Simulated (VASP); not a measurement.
# RbGaH4 (Pnma) in VASP: single point with PBE

Aim: the single point of RbGaH4 with PBE.

Program: VASP 6.6.1. These are calculated values, not measurements. Logs are shortened: lines on timing, memory, paths and dates and some standing lists are left out, and cuts for length are marked.

**1. The crystal as given**

It takes space group Pnma (No. 62, orthorhombic). Conventional cell: a = 9.718 Å, b = 5.921 Å, c = 7.812 Å, α = 90.00°, β = 90.00°, γ = 90.00°. Rb (site symmetry m) is surrounded by 10 H at 3.03 to 3.37 Å. Ga (site symmetry m) is surrounded by 4 H at 1.59 to 1.61 Å. Around H (site symmetry m) lie 1 Ga at 1.59 Å. Around H (site symmetry m) lie 1 Ga at 1.59 Å. Around H (site symmetry 1) lie 1 Ga at 1.61 Å.

The cell comes from a database or a generator and needn't be the stable form of this composition.

**2. Single point, PBE**

INCAR

```
ALGO = Fast
EDIFF = 1E-6
ENCUT = 520
GGA = PE
ISIF = 2
ISMEAR = 0
LASPH = True
LCHARG = False
LREAL = Auto
LWAVE = False
NBANDS = 70
NELM = 100
PREC = Accurate
SIGMA = 0.1
```

KPOINTS

```
k-points
0
Gamma
  2 4 2
```

POSCAR

```
RbGaH4
1.0
    9.7178600000      0.0000000000      0.0000000000
    0.0000000000      5.9214220000      0.0000000000
    0.0000000000      0.0000000000      7.8123340000
Rb Ga H
4 4 16
Direct
    0.6825420000      0.2500000000      0.3374770000
    0.1825420000      0.2500000000      0.1625230000
    0.3174580000      0.7500000000      0.6625230000
    0.8174580000      0.7500000000      0.8374770000
    0.0621420000      0.2500000000      0.6931460000
    0.5621420000      0.2500000000      0.8068540000
    0.9378580000      0.7500000000      0.3068540000
    0.4378580000      0.7500000000      0.1931460000
    0.9115280000      0.2500000000      0.6141220000
    0.4115280000      0.2500000000      0.8858780000
    0.0884720000      0.7500000000      0.3858780000
    0.5884720000      0.7500000000      0.1141220000
    0.1795890000      0.2500000000      0.5506050000
    0.6795890000      0.2500000000      0.9493950000
    0.8204110000      0.7500000000      0.4493950000
    0.3204110000      0.7500000000      0.0506050000
    0.9181650000      0.9686640000      0.1874710000
    0.4181650000      0.5313360000      0.3125290000
    0.0818350000      0.4686640000      0.8125290000
    0.5818350000      0.0313360000      0.6874710000
    0.0818350000      0.0313360000      0.8125290000
    0.5818350000      0.4686640000      0.6874710000
    0.9181650000      0.5313360000      0.1874710000
    0.4181650000      0.9686640000      0.3125290000
```

Potentials or basis: VASP PAW PBE potentials, release 64 (Rb_sv, Ga_d, H).

Run with:

```
> cat potpaw_PBE.64/Rb_sv/POTCAR potpaw_PBE.64/Ga_d/POTCAR potpaw_PBE.64/H/POTCAR > POTCAR
> mpirun -np 1 vasp_std > vasp.out
```

OUTCAR:

```text
EDIFF = 1E-6
   ENCUT = 520
   GGA = PE
   ISIF = 2
   ISMEAR = 0
   LASPH = True
   LREAL = Auto
   NELM = 100
   PREC = Accurate

 ion  position               nearest neighbor table
   1  0.683  0.250  0.337-  14 3.03  17 3.06  23 3.06  18 3.07  24 3.07   9 3.10  20 3.18  22 3.18
                             6 3.85   7 3.87   7 3.87   8 3.96   8 3.96   6 4.31   2 5.05   2 5.05
   2  0.183  0.250  0.163-  13 3.03  18 3.06  24 3.06  23 3.07  17 3.07  10 3.10  19 3.18  21 3.18
                             5 3.85   8 3.87   8 3.87   7 3.96   7 3.96   5 4.31   1 5.05   1 5.05
   3  0.317  0.750  0.663-  16 3.03  19 3.06  21 3.06  20 3.07  22 3.07  11 3.10  18 3.18  24 3.18
                             8 3.85   5 3.87   5 3.87   6 3.96   6 3.96   8 4.31   4 5.05   4 5.05
   4  0.817  0.750  0.837-  15 3.03  20 3.06  22 3.06  21 3.07  19 3.07  12 3.10  17 3.18  23 3.18
                             7 3.85   6 3.87   6 3.87   5 3.96   5 3.96   7 4.31   3 5.05   3 5.05
   5  0.062  0.250  0.693-   9 1.59  13 1.59  19 1.61  21 1.61   2 3.85   3 3.87   3 3.87   4 3.96
                             4 3.96   2 4.31
   6  0.562  0.250  0.807-  10 1.59  14 1.59  20 1.61  22 1.61   1 3.85   4 3.87   4 3.87   3 3.96
                             3 3.96   1 4.31
   7  0.938  0.750  0.307-  11 1.59  15 1.59  17 1.61  23 1.61   4 3.85   1 3.87   1 3.87   2 3.96
                             2 3.96   4 4.31
   8  0.438  0.750  0.193-  12 1.59  16 1.59  18 1.61  24 1.61   3 3.85   2 3.87   2 3.87   1 3.96
                             1 3.96   3 4.31
   9  0.912  0.250  0.614-   5 1.59   1 3.10
  10  0.412  0.250  0.886-   6 1.59   2 3.10
  11  0.088  0.750  0.386-   7 1.59   3 3.10
  12  0.588  0.750  0.114-   8 1.59   4 3.10
  13  0.180  0.250  0.551-   5 1.59   2 3.03
  14  0.680  0.250  0.949-   6 1.59   1 3.03
  15  0.820  0.750  0.449-   7 1.59   4 3.03
  16  0.320  0.750  0.051-   8 1.59   3 3.03
  17  0.918  0.969  0.187-   7 1.61   1 3.06   2 3.07   4 3.18
  18  0.418  0.531  0.313-   8 1.61   2 3.06   1 3.07   3 3.18
  19  0.082  0.469  0.813-   5 1.61   3 3.06   4 3.07   2 3.18
  20  0.582  0.031  0.687-   6 1.61   4 3.06   3 3.07   1 3.18
  21  0.082  0.031  0.813-   5 1.61   3 3.06   4 3.07   2 3.18
  22  0.582  0.469  0.687-   6 1.61   4 3.06   3 3.07   1 3.18
  23  0.918  0.531  0.187-   7 1.61   1 3.06   2 3.07   4 3.18
  24  0.418  0.969  0.313-   8 1.61   2 3.06   1 3.07   3 3.18

  LATTYP: Found a simple orthorhombic cell.
 ALAT       =     5.9214220000
 B/A-ratio  =     1.3193341059
 C/A-ratio  =     1.6411362001

  Lattice vectors:

 A1 = (   0.0000000000,   5.9214220000,   0.0000000000)
 A2 = (   0.0000000000,   0.0000000000,   7.8123340000)
 A3 = (   9.7178600000,   0.0000000000,   0.0000000000)

Analysis of symmetry for initial positions (statically):
[... 168 lines left out ...]
   PSTRESS=    0.0 pullay stress
   NELECT =     104.0000    total number of electrons
   NUPDOWN=      -1.0000    fix difference up-down
   EMIN   =  10.00;   EMAX   =-10.00  energy-range for DOS
   EFERMI =   0.00;   METHOD = LEGACY
   ISMEAR =     0;   SIGMA  =   0.10  broadening in eV -4-tet -1-fermi 0-gaus
   EFERMI_NEDOS =   21; number of points for ismear=-14 and -15
   IALGO  =     68    algorithm
   IMIX   =      4    mixing-type and parameters
     AMIX     =   0.40;   BMIX     =  1.00
     AMIX_MAG =   1.60;   BMIX_MAG =  1.00
  volume/ion in A,a.u.               =      18.73       126.40
  Fermi-wavevector in a.u.,A,eV,Ry     =   1.004986  1.899149 13.741849  1.009997
  Thomas-Fermi vector in A             =   2.137637
   LORBIT       =      0    0 simple, 1 ext, 2 COOP (PROOUT), +10 PAW based schemes
   GGA     = PE    functional components
   LHFCALC =     F    Hartree Fock is set to
   AEXX    =    0.0000 exact exchange contribution
   IVDW    =     0    specifies the selected vdW correction
   LEPSILON=     F    determine dielectric tensor
   LRPA    =     F    only Hartree local field effects (RPA)
 non-spin polarized calculation
 RMM-DIIS sequential band-by-band and
 Gauss-broadening in eV      SIGMA  =   0.10
  energy-cutoff  :      520.00
  volume of cell :      449.55
 maximum number of plane-waves:     12176
   NGX = 37   NGY = 23   NGZ = 29

 number of electron     103.9999994 magnetization

 Free energy of the ion-electron system (eV)
  ---------------------------------------------------
  ext. energy  EPLUGINS =         0.00000000
  ---------------------------------------------------
  free energy    TOTEN  =       -74.01046595 eV

  energy without entropy =      -74.01046595  energy(sigma->0) =      -74.01046595

 E-fermi :  -2.2734     XC(G=0):  -7.0031

 val. band max:       -2.7075667616   @ k =   0.0000   0.0000   0.0000
 cond. band min:       2.0556937669   @ k =   0.0000   0.0000   0.0000
 fundamental gap:      4.7632605285
 Fermi energy:        -2.2734177984

 k-point     1 :       0.0000    0.0000    0.0000
  band No.  band energies     occupation
      1     -27.4424      2.00000
      2     -27.4401      2.00000
      3     -27.4390      2.00000
      4     -27.4383      2.00000
      5     -14.3898      2.00000
      6     -14.3897      2.00000
[... 793 lines left out ...]
     63       4.7881      0.00000
     64       4.8093      0.00000
 [bands above 64 left out]

------------------------ aborting loop because EDIFF is reached ----------------------------------------

  FORCE on cell =-STRESS in cart. coord.  units (eV):
  Direction    XX          YY          ZZ          XY          YZ          ZX
  --------------------------------------------------------------------------------------
  -------------------------------------------------------------------------------------
  Total       -1.0646527     -1.1047764     -1.1224808      0.0000000     -0.0000000      0.0000000
  in kB       -3.7943822     -3.9373817     -4.0004794      0.0000000     -0.0000000      0.0000000
  external PRESSURE =      -3.9107478 kB  Pullay stress =       0.0000000 kB

 VOLUME and BASIS-vectors are now :
 -----------------------------------------------------------------------------
  energy-cutoff  :      520.00
  volume of cell :      449.55
      direct lattice vectors                 reciprocal lattice vectors
     9.717860000  0.000000000  0.000000000     0.102903314  0.000000000  0.000000000
     0.000000000  5.921422000  0.000000000     0.000000000  0.168878354  0.000000000
     0.000000000  0.000000000  7.812334000     0.000000000  0.000000000  0.128002720

 POSITION                                       TOTAL-FORCE (eV/Angst)
 -----------------------------------------------------------------------------------
      6.63285      1.48036      2.63648         0.003749      0.000000     -0.003417
      1.77392      1.48036      1.26968         0.003749      0.000000      0.003417
      3.08501      4.44107      5.17585        -0.003749      0.000000      0.003417
      7.94394      4.44107      6.54265        -0.003749      0.000000     -0.003417
      0.60389      1.48036      5.41509         0.000747      0.000000      0.005646
      5.46282      1.48036      6.30341         0.000747      0.000000     -0.005646
[... 16 lines left out ...]
      8.92260      3.14626      1.46459        -0.009744     -0.051122     -0.038216
      4.06367      5.73587      2.44158        -0.009744      0.051122      0.038216
 -----------------------------------------------------------------------------------
    total drift:                                0.000000      0.000000      0.000000

  FREE ENERGIE OF THE ION-ELECTRON SYSTEM (eV)
  ---------------------------------------------------
  free  energy   TOTEN  =       -74.0104659485 eV

  energy  without entropy=      -74.0104659485  energy(sigma->0) =      -74.01046595
```

OSZICAR:

```text
N       E                     dE             d eps       ncg     rms          rms(c)
DAV:   1     0.940157205337E+03    0.94016E+03   -0.43542E+04  1724   0.159E+03
DAV:   2     0.751160057450E+02   -0.86504E+03   -0.81177E+03  2062   0.428E+02
DAV:   3    -0.698890994241E+02   -0.14501E+03   -0.14381E+03  2046   0.162E+02
[... 48 lines left out ...]
RMM:  52    -0.740104616045E+02   -0.12943E-05   -0.12176E-05  1918   0.138E-02    0.438E-03
RMM:  53    -0.740104628153E+02   -0.12108E-05   -0.11602E-05  1803   0.132E-02    0.449E-03
RMM:  54    -0.740104639230E+02   -0.11077E-05   -0.10657E-05  1686   0.127E-02    0.455E-03
RMM:  55    -0.740104649651E+02   -0.10421E-05   -0.99368E-06  1668   0.122E-02    0.449E-03
RMM:  56    -0.740104659485E+02   -0.98345E-06   -0.93670E-06  1717   0.118E-02
   1 F= -.74010466E+02 E0= -.74010466E+02  d E =-.263939E-10
```

It took 26 min on 1 thread of Intel Xeon Platinum 8488C (Sapphire Rapids), shared host; peak memory 0.61 GiB.

What came out:

```yaml
Free_energy: -74.0105 eV
Pressure: -0.4 GPa
Largest_force: 0.065 eV/Å
Band_gap_on_the_k_mesh: 4.76 eV, direct
```

Forces in eV/Å, atoms in the order of the input:
```
Rb   0.004  0.000 -0.003
Rb   0.004  0.000  0.003
Rb  -0.004  0.000  0.003
Rb  -0.004  0.000 -0.003
Ga   0.001  0.000  0.006
Ga   0.001  0.000 -0.006
Ga  -0.001  0.000 -0.006
Ga  -0.001  0.000  0.006
H   -0.060  0.000 -0.024
H   -0.060  0.000  0.024
H    0.060  0.000  0.024
H    0.060  0.000 -0.024
H    0.043  0.000 -0.048
H    0.043  0.000  0.048
H   -0.043  0.000  0.048
H   -0.043  0.000 -0.048
H   -0.010  0.051 -0.038
H   -0.010 -0.051  0.038
H    0.010  0.051  0.038
H    0.010 -0.051 -0.038
H    0.010 -0.051  0.038
H    0.010  0.051 -0.038
H   -0.010 -0.051 -0.038
H   -0.010  0.051  0.038
```

Levels at points of the mesh, in eV from the valence-band top:
```tsv
k point	band 49	band 50	band 51	band 52	band 53	band 54	band 55	band 56
(0.00, 0.00, 0.00)	-0.18	-0.14	-0.14	0.00	4.76	5.58	5.64	5.66
(0.50, 0.00, 0.00)	-0.21	-0.21	-0.13	-0.13	5.11	5.11	5.74	5.74
(0.00, 0.50, 0.00)	-0.33	-0.33	-0.17	-0.17	5.59	5.59	6.00	6.01
(0.50, 0.50, 0.00)	-0.36	-0.36	-0.36	-0.36	5.80	5.80	5.80	5.80
(0.00, 0.00, 0.50)	-0.31	-0.31	-0.14	-0.14	5.28	5.28	5.81	5.81
(0.50, 0.00, 0.50)	-0.34	-0.34	-0.28	-0.28	5.27	5.27	5.82	5.82
(0.00, 0.50, 0.50)	-0.22	-0.22	-0.05	-0.05	5.80	5.80	5.97	5.97
(0.50, 0.50, 0.50)	-0.21	-0.21	-0.21	-0.21	5.86	5.86	5.86	5.86
```
